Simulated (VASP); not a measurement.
# ScPd3 (Pm-3m) in VASP: single point with r2SCAN

Aim: the single point of ScPd3 with r2SCAN.

Program: VASP 6.6.1. These are calculated values, not measurements. Logs are shortened: lines on timing, memory, paths and dates and some standing lists are left out, and cuts for length are marked.

### 1 The cell of the first run

The structure is cubic, space group Pm-3m (No. 221). The conventional cell has a = 4.103 Å, b = 4.103 Å, c = 4.103 Å, α = 90.00°, β = 90.00°, γ = 90.00°. Within 3.8 Å of Sc (site symmetry m-3m) lie 12 Pd at 2.90 Å. Within 3.8 Å of Pd (site symmetry 4/mmm) lie 4 Sc at 2.90 Å and 8 Pd at 2.90 Å.

### 2 Single point, r2SCAN (17.26 Å³/atom)

POSCAR reads:

```
ScPd3
1.0
    4.1025283778      0.0000000000      0.0000000000
    0.0000000000      4.1025283778      0.0000000000
    0.0000000000      0.0000000000      4.1025283778
Sc Pd
1 3
Direct
    0.0000000000      0.0000000000      0.0000000000
    0.0000000000      0.5000000000      0.5000000000
    0.5000000000      0.0000000000      0.5000000000
    0.5000000000      0.5000000000      0.0000000000
```

INCAR.step1 reads:

```
SYSTEM = ScPd3
ALGO     = Normal         ! electronic algorithm
EDIFF    = 1E-4           ! SCF threshold, eV
ENCUT    = 520            ! plane-wave cutoff, eV
GGA      = PE             ! functional
ISMEAR   = 0              ! smearing method
LASPH    = .TRUE.         ! aspherical terms in the spheres
LCHARG   = .FALSE.        ! write CHGCAR
LREAL    = .FALSE.        ! projectors in reciprocal space
LWAVE    = .TRUE.         ! write WAVECAR
NBANDS   = 28             ! bands
NELM     = 100            ! most SCF steps
PREC     = Accurate       ! precision mode
SIGMA    = 0.1            ! smearing width, eV
```

INCAR.step2 reads:

```
SYSTEM = ScPd3
ALGO     = Normal         ! electronic algorithm
EDIFF    = 1E-6           ! SCF threshold, eV
ENCUT    = 520            ! plane-wave cutoff, eV
ISIF     = 2              ! what is computed and relaxed
ISMEAR   = 0              ! smearing method
ISTART   = 1            
LASPH    = .TRUE.         ! aspherical terms in the spheres
LCHARG   = .FALSE.        ! write CHGCAR
LMIXTAU  = .TRUE.       
LREAL    = .FALSE.        ! projectors in reciprocal space
LWAVE    = .FALSE.        ! write WAVECAR
METAGGA  = R2SCAN         ! meta-GGA
NBANDS   = 28             ! bands
NELM     = 100            ! most SCF steps
PREC     = Accurate       ! precision mode
SIGMA    = 0.1            ! smearing width, eV
```

KPOINTS reads:

```
k-points
0
G
  10 10 10
  0 0 0
```

Potentials or basis: VASP PAW PBE potentials, release 64 (Sc_sv, Pd).

Command:

```sh
$ cat potpaw_PBE.64/Sc_sv/POTCAR potpaw_PBE.64/Pd/POTCAR > POTCAR
$ cp INCAR.step1 INCAR
$ mpirun -np 1 vasp_std > vasp.out
$ cp INCAR.step2 INCAR
$ mpirun -np 1 vasp_std > vasp.out
```

OUTCAR:

```text
SYSTEM = ScPd3
   EDIFF = 1E-6
   ENCUT = 520
   ISIF = 2
   ISMEAR = 0
   ISTART = 1
   LASPH = .TRUE.
   LREAL = .FALSE.
   METAGGA = R2SCAN
   NELM = 100
   PREC = Accurate

 ion  position               nearest neighbor table
   1  0.000  0.000  0.000-   2 2.90   3 2.90   4 2.90   2 2.90   3 2.90   2 2.90   4 2.90   2 2.90
                             3 2.90   4 2.90   3 2.90   4 2.90
   2  0.000  0.500  0.500-   1 2.90   3 2.90   4 2.90   1 2.90   4 2.90   1 2.90   3 2.90   1 2.90
                             3 2.90   4 2.90   4 2.90   3 2.90
   3  0.500  0.000  0.500-   1 2.90   2 2.90   4 2.90   1 2.90   4 2.90   2 2.90   4 2.90   4 2.90
                             1 2.90   2 2.90   1 2.90   2 2.90
   4  0.500  0.500  0.000-   1 2.90   2 2.90   3 2.90   2 2.90   3 2.90   1 2.90   3 2.90   3 2.90
                             1 2.90   2 2.90   2 2.90   1 2.90

  LATTYP: Found a simple cubic cell.
 ALAT       =     4.1025283778

  Lattice vectors:

 A1 = (   4.1025283778,   0.0000000000,   0.0000000000)
 A2 = (   0.0000000000,   4.1025283778,   0.0000000000)
 A3 = (   0.0000000000,   0.0000000000,   4.1025283778)

Analysis of symmetry for initial positions (statically):
=====================================================================
 Subroutine PRICEL returns:
 Original cell was already a primitive cell.

 Routine SETGRP: Setting up the symmetry group for a
 simple cubic supercell.

 Subroutine GETGRP returns: Found 48 space group operations
 (whereof 48 operations were pure point group operations)
 out of a pool of 48 trial point group operations.

The static configuration has the point symmetry O_h .

Analysis of symmetry for dynamics (positions and initial velocities):
=====================================================================
 Subroutine PRICEL returns:
 Original cell was already a primitive cell.

 Routine SETGRP: Setting up the symmetry group for a
 simple cubic supercell.

 Subroutine GETGRP returns: Found 48 space group operations
 (whereof 48 operations were pure point group operations)
 out of a pool of 48 trial point group operations.

The dynamic configuration has the point symmetry O_h .

 Subroutine INISYM returns: Found 48 space group operations
 (whereof 48 operations are pure point group operations),
 and found     1 'primitive' translations

----------------------------------------------------------------------------------------

                                     Primitive cell

  volume of cell :      69.0486

  direct lattice vectors                    reciprocal lattice vectors
     4.102528378  0.000000000  0.000000000     0.243752123  0.000000000  0.000000000
     0.000000000  4.102528378  0.000000000     0.000000000  0.243752123  0.000000000
     0.000000000  0.000000000  4.102528378     0.000000000  0.000000000  0.243752123

  length of vectors
     4.102528378  4.102528378  4.102528378     0.243752123  0.243752123  0.243752123

  position of ions in fractional coordinates (direct lattice)
     0.000000000  0.000000000  0.000000000
     0.000000000  0.500000000  0.500000000
     0.500000000  0.000000000  0.500000000
     0.500000000  0.500000000  0.000000000

  ion indices of the primitive-cell ions
   primitive index   ion index
                 1           1
                 2           2
                 3           3
                 4           4

----------------------------------------------------------------------------------------

 KPOINTS: k-points

Automatic generation of k-mesh.
 Grid dimensions read from file:
 generate k-points for:   10   10   10

 Generating k-lattice:

  Cartesian coordinates                     Fractional coordinates (reciprocal lattice)
     0.024375212  0.000000000  0.000000000     0.100000000  0.000000000  0.000000000
     0.000000000  0.024375212  0.000000000     0.000000000  0.100000000  0.000000000
     0.000000000  0.000000000  0.024375212     0.000000000  0.000000000  0.100000000

  Length of vectors
     0.024375212  0.024375212  0.024375212

  Shift w.r.t. Gamma in fractional coordinates (k-lattice)
     0.000000000  0.000000000  0.000000000

 Subroutine IBZKPT returns following result:
 ===========================================

 Found     56 irreducible k-points:

 Following reciprocal coordinates:
            Coordinates               Weight
  0.000000  0.000000  0.000000      1.000000
  0.100000  0.000000  0.000000      6.000000
  0.200000  0.000000  0.000000      6.000000
  0.300000  0.000000  0.000000      6.000000
  0.400000  0.000000  0.000000      6.000000
  0.500000  0.000000  0.000000      3.000000
[... 16 lines left out ...]
  0.200000  0.100000  0.100000     24.000000
  0.300000  0.100000  0.100000     24.000000
 [... further k-points ...]
   k-points           NKPTS =     56   k-points in BZ     NKDIM =     56   number of bands    NBANDS=     28
   number of dos      NEDOS =    301   number of ions     NIONS =      4
   total plane-waves  NPLWV =  32768
   dimension x,y,z NGX =    32 NGY =   32 NGZ =   32
   dimension x,y,z NGXF=    64 NGYF=   64 NGZF=   64
   ions per type =               1   3
   NGX,Y,Z   is equivalent  to a cutoff of  12.97, 12.97, 12.97 a.u.
   NGXF,Y,Z  is equivalent  to a cutoff of  25.93, 25.93, 25.93 a.u.
 SYSTEM =  ScPd3
   PREC   = accura    normal or accurate (medium, high low for compatibility)
   ISTART =      1    job   : 0-new  1-cont  2-samecut
   ICHARG =      0    charge: 1-file 2-atom 10-const
   ISPIN  =      1    spin polarized calculation?
   LNONCOLLINEAR =      F non collinear calculations
   LSORBIT =      F    spin-orbit coupling
   LASPH  =      T    aspherical Exc in radial PAW
   ENCUT  =  520.0 eV  38.22 Ry    6.18 a.u.   7.63  7.63  7.63*2*pi/ulx,y,z
   NELM   =    100;   NELMIN=  2; NELMDL=  0     # of ELM steps
   EDIFF  = 0.1E-05   stopping-criterion for ELM
   LREAL  =      F    real-space projection
   EDIFFG = 0.1E-04   stopping-criterion for IOM
   NSW    =      0    number of steps for IOM
   IBRION =     -1    ionic relax: 0-MD 1-quasi-New 2-CG
   NFREE  =      0    steps in history (QN), initial steepest desc. (CG)
   ISIF   =      2    stress and relaxation
   ISYM   =      2    0-nonsym 1-usesym 2-fastsym
   POTIM  = 0.5000    time-step for ionic-motion
   TEBEG  =    0.0;   TEEND  =   0.0 temperature during run
   PSTRESS=    0.0 pullay stress
   NELECT =      41.0000    total number of electrons
   NUPDOWN=      -1.0000    fix difference up-down
   EMIN   =  10.00;   EMAX   =-10.00  energy-range for DOS
   EFERMI =   0.00;   METHOD = LEGACY
   ISMEAR =     0;   SIGMA  =   0.10  broadening in eV -4-tet -1-fermi 0-gaus
   EFERMI_NEDOS =   21; number of points for ismear=-14 and -15
   IALGO  =     38    algorithm
   IMIX   =      4    mixing-type and parameters
     AMIX     =   0.40;   BMIX     =  1.00
     AMIX_MAG =   1.60;   BMIX_MAG =  1.00
  volume/ion in A,a.u.               =      17.26       116.49
  Fermi-wavevector in a.u.,A,eV,Ry     =   1.375998  2.600260 25.760876  1.893371
  Thomas-Fermi vector in A             =   2.501283
   LORBIT       =      0    0 simple, 1 ext, 2 COOP (PROOUT), +10 PAW based schemes
   METAGGA = R2SCAN    functional components
   LHFCALC =     F    Hartree Fock is set to
   AEXX    =    0.0000 exact exchange contribution
   IVDW    =     0    specifies the selected vdW correction
   LEPSILON=     F    determine dielectric tensor
   LRPA    =     F    only Hartree local field effects (RPA)
 non-spin polarized calculation
 Gauss-broadening in eV      SIGMA  =   0.10
  energy-cutoff  :      520.00
  volume of cell :       69.05
 maximum number of plane-waves:      1876
 NGX is ok and might be reduce to    32
   NGX = 15   NGY = 15   NGZ = 15

 number of electron      40.9999997 magnetization

 Free energy of the ion-electron system (eV)
  ---------------------------------------------------
  ext. energy  EPLUGINS =         0.00000000
  ---------------------------------------------------
  free energy    TOTEN  =       -83.49261201 eV

  energy without entropy =      -83.48482132  energy(sigma->0) =      -83.48871667

 E-fermi :   7.2454     XC(G=0): -12.8910

 val. band max:        7.1878681758   @ k =   0.4000   0.3000   0.2000
 cond. band min:       7.2558888313   @ k =   0.3000   0.0000   0.0000
 fundamental gap:      0.0680206556
 Fermi energy:         7.2454225296

 k-point     1 :       0.0000    0.0000    0.0000
  band No.  band energies     occupation
      1     -44.5591      2.00000
      2     -22.1840      2.00000
      3     -22.1840      2.00000
      4     -22.1840      2.00000
      5       0.8243      2.00000
      6       2.7849      2.00000
[... 20 lines left out ...]
     27      10.8820      0.00000
     28      10.8820      0.00000

 k-point     2 :       0.1000    0.0000    0.0000
  band No.  band energies     occupation
      1     -44.5589      2.00000
      2     -22.1865      2.00000
      3     -22.1842      2.00000
      4     -22.1842      2.00000
      5       0.9371      2.00000
      6       2.8425      2.00000
[... 20 lines left out ...]
     27      11.4849      0.00000
     28      11.4849      0.00000

 k-point     3 :       0.2000    0.0000    0.0000
  band No.  band energies     occupation
      1     -44.5586      2.00000
      2     -22.1932      2.00000
      3     -22.1848      2.00000
      4     -22.1848      2.00000
      5       1.2664      2.00000
      6       2.9602      2.00000
[... 20 lines left out ...]
     27      12.4277      0.00000
     28      12.4277      0.00000

 k-point     4 :       0.3000    0.0000    0.0000
  band No.  band energies     occupation
      1     -44.5581      2.00000
      2     -22.2015      2.00000
      3     -22.1855      2.00000
      4     -22.1855      2.00000
      5       1.7777      2.00000
      6       3.0932      2.00000
[... 578 lines left out ...]
     27      11.4334      0.00000
     28      11.8754      0.00000

 k-point    23 :       0.2000    0.1000    0.1000
  band No.  band energies     occupation
      1     -44.5583      2.00000
      2     -22.1936      2.00000
      3     -22.1875      2.00000
      4     -22.1866      2.00000
      5       1.4724      2.00000
      6       3.0882      2.00000
[... 20 lines left out ...]
     27      12.2495      0.00000
     28      12.4298      0.00000

 k-point    24 :       0.3000    0.1000    0.1000
  band No.  band energies     occupation
      1     -44.5579      2.00000
      2     -22.2012      2.00000
      3     -22.1882      2.00000
      4     -22.1871      2.00000
      5       1.9620      2.00000
      6       3.2198      2.00000
[... 20 lines left out ...]
     27      13.1578      0.00000
     28      13.2505      0.00000

 [... further k-points ...]

------------------------ aborting loop because EDIFF is reached ----------------------------------------

  FORCE on cell =-STRESS in cart. coord.  units (eV):
  Direction    XX          YY          ZZ          XY          YZ          ZX
  --------------------------------------------------------------------------------------
  -------------------------------------------------------------------------------------
  Total       -4.9678214     -4.9678214     -4.9678214     -0.0000000      0.0000000     -0.0000000
  in kB     -115.2714556   -115.2714556   -115.2714556     -0.0000000      0.0000000     -0.0000000
  external PRESSURE =    -115.2714556 kB  Pullay stress =       0.0000000 kB

 VOLUME and BASIS-vectors are now :
 -----------------------------------------------------------------------------
  energy-cutoff  :      520.00
  volume of cell :       69.05
      direct lattice vectors                 reciprocal lattice vectors
     4.102528378  0.000000000  0.000000000     0.243752123  0.000000000  0.000000000
     0.000000000  4.102528378  0.000000000     0.000000000  0.243752123  0.000000000
     0.000000000  0.000000000  4.102528378     0.000000000  0.000000000  0.243752123

 POSITION                                       TOTAL-FORCE (eV/Angst)
 -----------------------------------------------------------------------------------
      0.00000      0.00000      0.00000         0.000000      0.000000      0.000000
      0.00000      2.05126      2.05126         0.000000      0.000000      0.000000
      2.05126      0.00000      2.05126         0.000000      0.000000      0.000000
      2.05126      2.05126      0.00000         0.000000      0.000000      0.000000
 -----------------------------------------------------------------------------------
    total drift:                                0.000000     -0.000000     -0.000000

  FREE ENERGIE OF THE ION-ELECTRON SYSTEM (eV)
  ---------------------------------------------------
  free  energy   TOTEN  =       -83.4926120128 eV

  energy  without entropy=      -83.4848213191  energy(sigma->0) =      -83.48871667
```

Wall time 5.4 min (1 thread of Intel Xeon Platinum 8259CL at 2.50GHz (Skylake/Cascade Lake), shared host); peak memory 0.25 GiB.

Results:

- Free energy: -83.4926 eV
- Pressure: -11.5 GPa
- Band gap on the k mesh: zero (an odd number of electrons rules out a gap without spin polarisation)

Levels at points of the mesh, in eV from the Fermi level:
```tsv
k point	band 16	band 17	band 18	band 19	band 20	band 21	band 22	band 23	band 24	band 25
(0.00, 0.00, 0.00)	-0.95	-0.41	0.01	0.01	0.01	2.77	2.77	3.30	3.30	3.30
(0.50, 0.00, 0.00)	-1.57	-1.57	-1.46	-1.40	-0.82	0.02	1.74	1.74	2.24	2.76
(0.50, 0.50, 0.00)	-1.92	-1.78	-1.78	-1.47	-1.24	-0.58	1.87	1.87	2.15	2.15
(0.50, 0.50, 0.50)	-1.80	-0.29	-0.29	-0.29	1.06	1.06	1.06	1.26	2.31	2.31
```

Caveat: the cell stands under tension; the PAW data sets were made with another functional, which shifts forces and pressure a little.

The gap in the log of VASP goes by the Fermi energy; the results here count the filled bands.